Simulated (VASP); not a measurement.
# MnSe (Fm-3m) in VASP: a series of runs

Runs on MnSe. Level: PBEsol. Tasks: single point, relaxation of cell and atoms.

Program: VASP 6.6.1. These are calculated values, not measurements. Logs are shortened: lines on timing, memory, paths and dates and some standing lists are left out, and cuts for length are marked.

**1. The cell of the first run**

It takes space group Fm-3m (No. 225, cubic). The conventional cell has a = 5.223 Å, b = 5.223 Å, c = 5.223 Å, α = 90.00°, β = 90.00°, γ = 90.00°. Mn (site symmetry m-3m) has 6 Se at 2.61 Å within 3.4 Å. Se (site symmetry m-3m) has 6 Mn at 2.61 Å within 3.4 Å.

**2. Single point, PBEsol, collinear spin, ferromagnetic start**

Input file INCAR:

```
SYSTEM = MnSe
PREC = Accurate
ENCUT = 520
EDIFF = 1E-6
ISMEAR = 0
SIGMA = 0.1
LREAL = .FALSE.
LASPH = .TRUE.
NELM = 150
ALGO = Normal
ISIF = 2
LWAVE = .FALSE.
LCHARG = .FALSE.
ISPIN = 2
MAGMOM = 4.28 0
LORBIT = 11
LMAXMIX = 4
GGA = PS
NBANDS = 20
```

Input file KPOINTS:

```
Automatic mesh
0
G
  10 10 10
  0 0 0
```

Input file POSCAR:

```
MnSe
1.0
    0.0000000000      2.6117110504      2.6117110504
    2.6117110504      0.0000000000      2.6117110504
    2.6117110504      2.6117110504      0.0000000000
Mn Se
1 1
Direct
    0.0000000000      0.0000000000      0.0000000000
    0.5000000000      0.5000000000      0.5000000000
```

Potentials or basis: VASP PAW PBE potentials, release 64 (Mn_pv, Se).

Run with:

```
cat potpaw_PBE.64/Mn_pv/POTCAR potpaw_PBE.64/Se/POTCAR > POTCAR
mpirun -np 1 vasp_std > vasp.out
```

OUTCAR:

```text
SYSTEM = MnSe
   PREC = Accurate
   ENCUT = 520
   EDIFF = 1E-6
   ISMEAR = 0
   LREAL = .FALSE.
   LASPH = .TRUE.
   NELM = 150
   ISIF = 2
   ISPIN = 2
   LORBIT = 11
   GGA = PS

 ion  position               nearest neighbor table
   1  0.000  0.000  0.000-   2 2.61   2 2.61   2 2.61   2 2.61   2 2.61   2 2.61
   2  0.500  0.500  0.500-   1 2.61   1 2.61   1 2.61   1 2.61   1 2.61   1 2.61

  LATTYP: Found a face centered cubic cell.
 ALAT       =     5.2234221008

  Lattice vectors:

 A1 = (   0.0000000000,   2.6117110504,   2.6117110504)
 A2 = (   2.6117110504,   0.0000000000,   2.6117110504)
 A3 = (   2.6117110504,   2.6117110504,   0.0000000000)

Analysis of symmetry for initial positions (statically):
=====================================================================
 Subroutine PRICEL returns:
 Original cell was already a primitive cell.

 Routine SETGRP: Setting up the symmetry group for a
 face centered cubic supercell.

 Subroutine GETGRP returns: Found 48 space group operations
 (whereof 48 operations were pure point group operations)
 out of a pool of 48 trial point group operations.

The static configuration has the point symmetry O_h .

Analysis of symmetry for dynamics (positions and initial velocities):
=====================================================================
 Subroutine PRICEL returns:
 Original cell was already a primitive cell.

 Routine SETGRP: Setting up the symmetry group for a
 face centered cubic supercell.

 Subroutine GETGRP returns: Found 48 space group operations
 (whereof 48 operations were pure point group operations)
 out of a pool of 48 trial point group operations.

The dynamic configuration has the point symmetry O_h .

Analysis of structural, dynamic, and magnetic symmetry:
=====================================================================
 Subroutine PRICEL returns:
 Original cell was already a primitive cell.

 Routine SETGRP: Setting up the symmetry group for a
 face centered cubic supercell.

 Subroutine GETGRP returns: Found 48 space group operations
 (whereof 48 operations were pure point group operations)
 out of a pool of 48 trial point group operations.

The overall configuration has the point symmetry O_h .

 Subroutine INISYM returns: Found 48 space group operations
 (whereof 48 operations are pure point group operations),
 and found     1 'primitive' translations

----------------------------------------------------------------------------------------

                                     Primitive cell
[... 113 lines left out ...]
  Fermi-wavevector in a.u.,A,eV,Ry     =   1.327570  2.508744 23.979496  1.762443
  Thomas-Fermi vector in A             =   2.456873
   LORBIT       =     11    0 simple, 1 ext, 2 COOP (PROOUT), +10 PAW based schemes
   GGA     = PS    functional components
   LHFCALC =     F    Hartree Fock is set to
   AEXX    =    0.0000 exact exchange contribution
   IVDW    =     0    specifies the selected vdW correction
   LEPSILON=     F    determine dielectric tensor
   LRPA    =     F    only Hartree local field effects (RPA)
 spin polarized calculation
 Gauss-broadening in eV      SIGMA  =   0.10
  energy-cutoff  :      520.00
  volume of cell :       35.63
 maximum number of plane-waves:       982
   NGX = 13   NGY = 13   NGZ = 13

 number of electron      18.9999986 magnetization       4.2630777

 Free energy of the ion-electron system (eV)
  ---------------------------------------------------
  ext. energy  EPLUGINS =         0.00000000
  ---------------------------------------------------
  free energy    TOTEN  =       -14.04798741 eV

  energy without entropy =      -14.04203703  energy(sigma->0) =      -14.04501222

 E-fermi :   6.8538     XC(G=0): -11.1194

 val. band max:        6.8404976623   @ k =  -0.3000   0.3000   0.0000
 cond. band min:       6.8762371325   @ k =   0.0000   0.0000   0.0000
 fundamental gap:      0.0357394702
 Fermi energy:         6.8537738101

 spin component 1

 k-point     1 :       0.0000    0.0000    0.0000
  band No.  band energies     occupation
      1     -43.5343      1.00000
      2     -43.5343      1.00000
      3     -43.5343      1.00000
      4      -8.5357      1.00000
      5       3.4729      1.00000
      6       3.4729      1.00000
[... 541 lines left out ...]
     19      22.8532      0.00000
     20      23.4281      0.00000

 [... further k-points ...]

 spin component 2

 k-point     1 :       0.0000    0.0000    0.0000
  band No.  band energies     occupation
      1     -39.4402      1.00000
      2     -39.4402      1.00000
      3     -39.4402      1.00000
      4      -8.3114      1.00000
      5       5.4676      1.00000
      6       5.4676      1.00000
[... 541 lines left out ...]
     19      23.6445      0.00000
     20      24.1000      0.00000

 [... further k-points ...]

------------------------ aborting loop because EDIFF is reached ----------------------------------------

  FORCE on cell =-STRESS in cart. coord.  units (eV):
  Direction    XX          YY          ZZ          XY          YZ          ZX
  --------------------------------------------------------------------------------------
  -------------------------------------------------------------------------------------
  Total        0.0336414      0.0336414      0.0336414     -0.0000000      0.0000000     -0.0000000
  in kB        1.5127911      1.5127911      1.5127911     -0.0000000      0.0000000     -0.0000000
  external PRESSURE =       1.5127911 kB  Pullay stress =       0.0000000 kB

 VOLUME and BASIS-vectors are now :
 -----------------------------------------------------------------------------
  energy-cutoff  :      520.00
  volume of cell :       35.63
      direct lattice vectors                 reciprocal lattice vectors
     0.000000000  2.611711050  2.611711050    -0.191445374  0.191445374  0.191445374
     2.611711050  0.000000000  2.611711050     0.191445374 -0.191445374  0.191445374
     2.611711050  2.611711050  0.000000000     0.191445374  0.191445374 -0.191445374

 POSITION                                       TOTAL-FORCE (eV/Angst)
 -----------------------------------------------------------------------------------
      0.00000      0.00000      0.00000        -0.000000      0.000000     -0.000000
      2.61171      2.61171      2.61171         0.000000      0.000000      0.000000
 -----------------------------------------------------------------------------------
    total drift:                               -0.000000      0.000000      0.000000

  FREE ENERGIE OF THE ION-ELECTRON SYSTEM (eV)
  ---------------------------------------------------
  free  energy   TOTEN  =       -14.0479874138 eV

  energy  without entropy=      -14.0420370334  energy(sigma->0) =      -14.04501222

 total charge

# of ion       s       p       d       tot
------------------------------------------
    1        0.243   6.192   5.006  11.442
    2        1.449   2.399   0.053   3.901
--------------------------------------------------
tot          1.692   8.591   5.059  15.343

 magnetization (x)

# of ion       s       p       d       tot
------------------------------------------
    1        0.056   0.045   3.827   3.928
    2        0.024   0.017   0.018   0.058
--------------------------------------------------
tot          0.080   0.061   3.845   3.986
```

OSZICAR:

```text
N       E                     dE             d eps       ncg     rms          rms(c)
DAV:   1     0.152201352660E+03    0.15220E+03   -0.10050E+04  3760   0.978E+02
DAV:   2    -0.765092255817E+01   -0.15985E+03   -0.15075E+03  3880   0.284E+02
DAV:   3    -0.149658877342E+02   -0.73150E+01   -0.72282E+01  4404   0.660E+01
DAV:   4    -0.150394298187E+02   -0.73542E-01   -0.73507E-01  4196   0.670E+00
DAV:   5    -0.150402962849E+02   -0.86647E-03   -0.86645E-03  4244   0.738E-01    0.102E+01
DAV:   6    -0.141988967011E+02    0.84140E+00   -0.49204E+00  4096   0.279E+01    0.883E+00
DAV:   7    -0.140547169863E+02    0.14418E+00   -0.78340E-01  4080   0.130E+01    0.467E+00
DAV:   8    -0.140522662052E+02    0.24508E-02   -0.22895E-02  4164   0.125E+00    0.263E+00
DAV:   9    -0.140456444116E+02    0.66218E-02   -0.10139E-02  4264   0.115E+00    0.565E-01
DAV:  10    -0.140479389028E+02   -0.22945E-02   -0.46673E-03  4028   0.644E-01    0.206E-01
DAV:  11    -0.140479681184E+02   -0.29216E-04   -0.43238E-04  4460   0.194E-01    0.607E-02
DAV:  12    -0.140479815243E+02   -0.13406E-04   -0.16362E-04  4116   0.827E-02    0.391E-02
DAV:  13    -0.140479867383E+02   -0.52140E-05   -0.37076E-06  4148   0.166E-02    0.219E-02
DAV:  14    -0.140479874138E+02   -0.67552E-06   -0.26435E-06  3644   0.161E-02
   1 F= -.14047987E+02 E0= -.14045012E+02  d E =-.595038E-02  mag=     4.2633
```

stdout:

```text
POSCAR found type information on POSCAR MnSe
 POSCAR found :  2 types and       2 ions
 scaLAPACK will be used
 -----------------------------------------------------------------------------
|                                                                             |
|                                                                             |
|     You enforced a specific xc type in the INCAR file but a different       |
|     I HOPE YOU KNOW WHAT YOU ARE DOING!                                     |
|                                                                             |
 -----------------------------------------------------------------------------

 LDA part: xc-table for (Slater+PW92), standard interpolation
 POSCAR, INCAR and KPOINTS ok, starting setup
 FFT: planning ... GRIDC
 FFT: planning ... GRID_SOFT
 FFT: planning ... GRID
 WAVECAR not read
 entering main loop
```

It took 61 s on 1 thread of Intel Xeon Platinum 8259CL at 2.50GHz (Skylake/Cascade Lake), shared host; peak memory 0.2 GiB.

Results:

```yaml
Free_energy: -14.0480 eV
Pressure: 0.2 GPa
Net_moment: 4.26 μB per cell
Site_moments: Mn +3.93; Se +0.06 μB
Valence_electrons_inside_the_program's_atomic_spheres: Mn 11.44; Se 3.90
```

Levels at points of the mesh, in eV from the Fermi level:
Spin up:
| k point | band 10 | band 11 | band 12 | band 13 | band 14 | band 15 |
| --- | --- | --- | --- | --- | --- | --- |
| (0.00, 0.00, 0.00) | -1.57 | -1.57 | -1.57 | 1.90 | 8.61 | 8.61 |
| (0.50, 0.00, 0.00) | -2.44 | 0.90 | 0.90 | 2.54 | 5.11 | 5.11 |
| (0.50, 0.50, 0.00) | -2.66 | -2.66 | -2.16 | 0.53 | 5.17 | 11.43 |
Spin down:
| k point | band 5 | band 6 | band 7 | band 8 | band 9 | band 10 |
| --- | --- | --- | --- | --- | --- | --- |
| (0.00, 0.00, 0.00) | -1.39 | -1.39 | -1.39 | -0.11 | -0.11 | -0.11 |
| (0.50, 0.00, 0.00) | -7.00 | -3.52 | -3.52 | 0.88 | 0.88 | 1.10 |
| (0.50, 0.50, 0.00) | -6.11 | -3.32 | -3.32 | -1.31 | 0.46 | 1.15 |

Caveat: the PAW data sets were made with another functional, which shifts forces and pressure a little; a cell with one magnetic atom can't hold antiferromagnetic order, which such compounds often take; semilocal functionals often make such compounds metallic where correlation or magnetic order opens a gap, which also shifts bond lengths.

[end of part 1 of 2]
